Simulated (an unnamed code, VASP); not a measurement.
# AlCo in two plane-wave programs, part 2 of 2

Wanted: the spread between two codes on one cell, functional and k mesh. The cell is taken from a series of runs on this material, whose earlier steps may have relaxed, scaled, displaced or heated it; both programs get it as it stands.

VASP 6.6.1 and the unnamed code.

So far: Starting point; VASP: zone-centre phonons, PBEsol.

**3. The unnamed code: zone-centre phonons, PBEsol**

Level of this step: the unnamed code beside VASP: Kohn-Sham DFT, plane waves, PBEsol (unnamed code).

The unnamed code runs on its PAW soft_1 files.

The same cell, functional, mesh and smearing now go to the unnamed code, which takes its cutoff from its data sets.

input.yaml reads:

```yaml
crystal:
  lattice:
    - [2.8387758297, 0.0, 0.0]
    - [0.0, 2.8387758297, 0.0]
    - [0.0, 0.0, 2.7657647489]
  atoms:
    - { symbol: Al, position: [0.0, 0.0, 0.0] }
    - { symbol: Co, position: [0.5, 0.5, 0.5] }
kpoints:
  mp_grid: { grid: [16, 16, 16] }
hamiltonian:
  xc: pbesol
  pseudopotentials: { kind: paw, paw: { folder: soft_1 }, xc_functional: pbe }
scf:
  occupations: { method: methfessel_paxton, width: 0.2 }
output:
  eigenvalues: true
phonons:
  method: dfpt
```

Started as:

```bash
$ dft run input.yaml --threads 4 --pin off --max-ram 10240MiB --backend cpu --events-out ev --progress --plain --runs-dir out
```

Numbers of over 12 decimals in the logs are rounded to 6 here.

Log:

```text
zone centre: on kpoints.mp_grid the ground state, and the responses unless they are solved on pairs of k-points, stand on 729 of the mesh's 4096 k-points, reduced under 8 symmetry operations, with k and −k counted as one. Each operation leaves every solved displacement unchanged or reverses it
Engine: dft, aarch64-unknown-linux-gnu
Pseudopotentials: kind: paw
Pseudopotential: Al, paw, valence charge 3, recommended cutoff 420 eV (normal), soft_1/Al.paw
Pseudopotential: Co, paw, valence charge 17, recommended cutoff 420 eV (normal), soft_1/Co.paw
Functional definition: PBEsol
  exchange = pbesol_x
  correlation = pbesol_c
Crystal: 2 atoms, lattice volume = 22.288 Å³
Basis set: ecut = 420 eV, 461 PW (Γ), exchange–correlation on 40×40×40 points (8 copies of the dense FFT grid, shifted against one another)
Bands: 14, of which v1, the nominal top of the filled ones, is band 10 counted from 1 (9 counted from 0)
Symmetry: 16 space group operations
k-points: 729 of 4096 (irreducible under 8 space group operations)
Non-local potential: Al, projectors of the file, l = 0: 2, l = 1: 2, l = 2: 1
Non-local potential: Co, projectors of the file, l = 0: 3, l = 1: 2, l = 2: 3, l = 3: 1
PAW form: soft (Blöchl's): semilocal exchange-correlation on the pseudo side does not see the compensation charge
PAW frozen core: Al, regenerated for the run's functional, and the local potential with it (the file was generated under x = pbe(κ = 0.804, μ = 0.219515), c = pbe(β = 0.066725))
PAW frozen core: Co, regenerated for the run's functional, and the local potential with it (the file was generated under x = pbe(κ = 0.804, μ = 0.219515), c = pbe(β = 0.066725))
PAW one-centre angular grid: Al, 110 points (default); XC on 64 Gauss nodes
PAW one-centre angular grid: Co, 590 points (default); XC on 64 Gauss nodes
Initial density: superposition of atomic densities (chi_scale 0.1, normalization cell, long waves kept (reshape's long-wave potential 0.00 eV rms))
Initial wavefunctions: pseudopotential atomic-orbital guess
Functional: x = pbesol(κ = 0.804, μ = 0.123457), c = pbesol(β = 0.046)
SCF iter   1: F=—  HF=-5618.981948 eV  |F-HF|=—  |Δ(HF+E_count)|=         —  Δρ=6.89e-2  dr2=9.06e-1  ethr=3.10e-3  ⟨swp⟩=4.1  Hψ=46365  notcnv=0
preconditioner: auto → none  [metal: Δε(μ)=0.015 eV  Ē_g=8.757 eV  σ=0.200 eV  W_gap=0.06  n_scr=6 (ndim 8)  ℏωp=27.2 eV  f_vac=0.000  D(μ)=0.94/eV (n_scr^D=6)  sad-step TF]
SCF iter   2: F=—  HF=-5618.969098 eV  |F-HF|=—  |Δ(HF+E_count)|=   1.29e-2  S|Δr|=    0.00e0  Δρ=7.55e-2  dr2=1.11e0  ethr=3.10e-3  ⟨swp⟩=1.0  Hψ=16038  notcnv=0
SCF iter   3: F=—  HF=-5618.777861 eV  |F-HF|=—  |Δ(HF+E_count)|=   1.91e-1  S|Δr|=    0.00e0  Δρ=1.35e-2  dr2=3.39e-2  ethr=3.10e-3  ⟨swp⟩=2.2  Hψ=13942  notcnv=0
SCF iter   4: F=—  HF=-5618.771432 eV  |F-HF|=—  |Δ(HF+E_count)|=   6.43e-3  S|Δr|=    0.00e0  Δρ=4.28e-3  dr2=3.07e-3  ethr=1.70e-4  ⟨swp⟩=1.1  Hψ=15659  notcnv=0  defer=16
SCF iter   5: F=—  HF=-5618.770724 eV  |F-HF|=—  |Δ(HF+E_count)|=   7.08e-4  S|Δr|=    0.00e0  Δρ=4.85e-4  dr2=4.26e-5  ethr=1.54e-5  ⟨swp⟩=1.7  Hψ=11763  notcnv=0  defer=16
SCF iter   6: F=—  HF=-5618.770706 eV  |F-HF|=—  |Δ(HF+E_count)|=   1.76e-5  S|Δr|=    0.00e0  Δρ=4.31e-5  dr2=2.62e-7  ethr=2.13e-7  ⟨swp⟩=2.2  Hψ=14731  notcnv=0  defer=16
SCF iter   7: F=—  HF=-5618.770701 eV  |F-HF|=—  |Δ(HF+E_count)|=   5.08e-6  S|Δr|=    0.00e0  Δρ=4.38e-6  dr2=3.48e-9  ethr=1.31e-9  ⟨swp⟩=2.4  Hψ=16080  notcnv=0  defer=16
SCF iter   8: F=—  HF=-5618.770701 eV  |F-HF|=—  |Δ(HF+E_count)|=   2.23e-9  S|Δr|=    0.00e0  Δρ=3.97e-7  dr2=2.45e-11  ethr=1.74e-11  ⟨swp⟩=2.4  Hψ=17137  notcnv=0  defer=16
SCF iter   9: F=-5618.770701 eV  HF=-5618.770701 eV  |F-HF|=2.73e-12  |Δ(HF+E_count)|=  1.00e-11  S|Δr|=    0.00e0  Δρ=8.27e-8  dr2=6.38e-13  ethr=1.00e-12  ⟨swp⟩=5.1  Hψ=41506  notcnv=0
SCF 1 converged in 9 iterations: F = -5618.770701 eV  dr2 = 6.38e-13
  greatest PAW one-centre occupation: 1.001 electrons in one spin orbital (limit 2), on the Co atom at site 1 (counted from 0), in its partial waves of l = 1
DFPT response loops at Γ: preconditioner auto → Kerker (q_TF=auto, 2.679 Å⁻¹) (partly filled bands, converged f_vac=0.000); β = 1.00, the filter's whole step (`scf.mixing.beta` (0.50) is not read by the response loops under this deck's `scf.mixing.preconditioner`; to damp them name `kerker` or `kerker_dos`, under which they read `scf.mixing.beta`, and type it under 1.00, their step now; both keys bind the ground state too); Broyden in place of MSR1
SCF converged after 9 iterations
Stability not checked: this state was not tested for a lower state beside it, because cold or Methfessel-Paxton smearing, or corrected tetrahedra, fill the levels in a way that the test cannot read (fill_not_monotonic; see scf.lower_state_search)
Free energy (F): -5618.770701 eV
Harris-Foulkes:  -5618.770701 eV  (|F-HF|=2.73e-12)
Internal energy: -5618.771068 eV  (E = F + TS)
E sigma→0 (E₀):  -5618.770793 eV
Entropy (-TS):   0.000367 eV (0.183 meV/atom)
Fermi energy:    14.995626 eV
Step filling:    the computed levels leave a gap of 0.0000 eV = 0.0 smearing widths at the electron count; against every level under it full and every level over it empty, smearing changes F+E_penalty+E_count by +0.391 meV and its σ→0 estimate by +0.300 meV
--- Per-component energies (eV) ---
  E_band       = -273.827543
  E_kinetic    = 323.551353
  E_local      = -3446.779406  (includes V_loc(G=0)·N_el)
  E_nonlocal   = 450.292910
  E_hartree    = 1558.591274
  E_xc         = -131.926224
  E_vxc        = -151.463622  (∫ρ·V_xc dr)
  E_paw        = -2000.644614  (= ΣΔE_a)
  E_vpaw       = -566.611328  (= ΣTr[D̂ρ^β])
  E_aug_tail   = -0.000017  (compensation charges beyond the density's cutoff)
  E_ewald      = -2372.063902
  E_core_change = 0.207559  (= ΣΔE_core)
  E_smearing   = 0.000367  (= −TS)
  E_closure    = 0.000000  (closes the sum)
  Σ components = -5618.770701   (vs F -5618.770701, Δ=0.00e0)
--- Band table (eV; the first three rows and the last of 729) ---
  k-point 0: bands = [... 6 lower, 11.8549, 14.0728, 14.1841, 14.1841, 20.8088, 20.8088, 21.7951, 23.7865]
  k-point 1: bands = [... 6 lower, 11.8552, 14.0781, 14.1356, 14.1356, 20.9138, 20.9211, 20.9211, 23.7762]
  k-point 2: bands = [... 6 lower, 11.8974, 14.0033, 14.0033, 14.0933, 19.4647, 21.2454, 21.2454, 23.7456]
  k-point 728: bands = [... 6 lower, 10.8873, 14.7328, 14.8381, 17.3052, 17.3052, 17.4083, 19.4881, 20.3809]
--- Phonons (Γ-DFPT): 4 representative perturbations + reference, on 729 of 4096 k-points (Σ response iterations 12) ---
  k mesh reduced under 8 symmetry operations, with k and −k counted as one. Each operation leaves every solved displacement unchanged or reverses it
  ASR residual: 6.149e-5 → 0.000e0 eV/Å²; symmetrization residual: 1.690e-6 eV/Å²
  ASR residual per site (eV/Å²): 1.38e-5 6.15e-5
  Γ frequencies (cm⁻¹): 0.00 0.00 0.00 344.20 345.00 345.00
  non-analytic LO–TO correction: not included (Born effective charges unavailable; polar crystals: no LO–TO splitting at Γ)
```

Elapsed: 24 s, on 4 threads of Arm Neoverse V1, shared host; peak memory 0.95 GiB.

The column dr2 measures how far the density is from self-consistency, as an energy; F and HF (Harris–Foulkes) agree once it is small.

**4. Differences**

Known differences besides the potentials themselves: the data sets hold 20 valence electrons in the unnamed code (on its PAW soft_1 files) and 12 in VASP; the cutoff is 420 eV in the unnamed code and 600 eV in VASP; the unnamed code makes its cores anew for this functional, VASP keeps those of its PBE data sets. Total energies have different zeros and are not compared.

Compared:

| quantity | unnamed code | VASP | difference |
| --- | --- | --- | --- |
| optical mode 1 (cm⁻¹) | 344.2 | 345.4 | -0.36 % |
| optical mode 2 to 3 (cm⁻¹) | 345.0 | 346.4 | -0.39 % |

Modes are paired by rising frequency, not by their patterns, so a pair may set unlike modes beside each other; they are those without the splitting of longitudinal modes.

**5. Summary of results**

```yaml
r_m_s_difference_of_the_optical_zone_centre_modes_each_program_s_sorted_by_frequency_zone_centre_phonons_pbesol: 1.3 cm⁻¹
```

**Reading.** The r.m.s. difference of the optical zone-centre modes, each program's sorted by frequency is 1.3 cm⁻¹ (zone-centre phonons, PBEsol). The data sets hold unlike numbers of valence electrons (20 in the unnamed code and 12 in VASP), so part of the differences may come from the potentials. How closely two codes agree says nothing of how well the functional describes the real material.

[Lines on the potential files, build, host, timing and source positions are cut from VASP's logs without a mark.]

[Logs are printed without paths, hosts, clocks, repeated set-up lines and the standing remarks that a program may print on its own settings, such as how far it seeks lower states.]

[Hosts, paths, dates, database ids (printed as entryN), source tags and the programs' standing remarks are cut or masked in the printed files.]

[VASP runs that did not converge can be left out without a line of their own.]
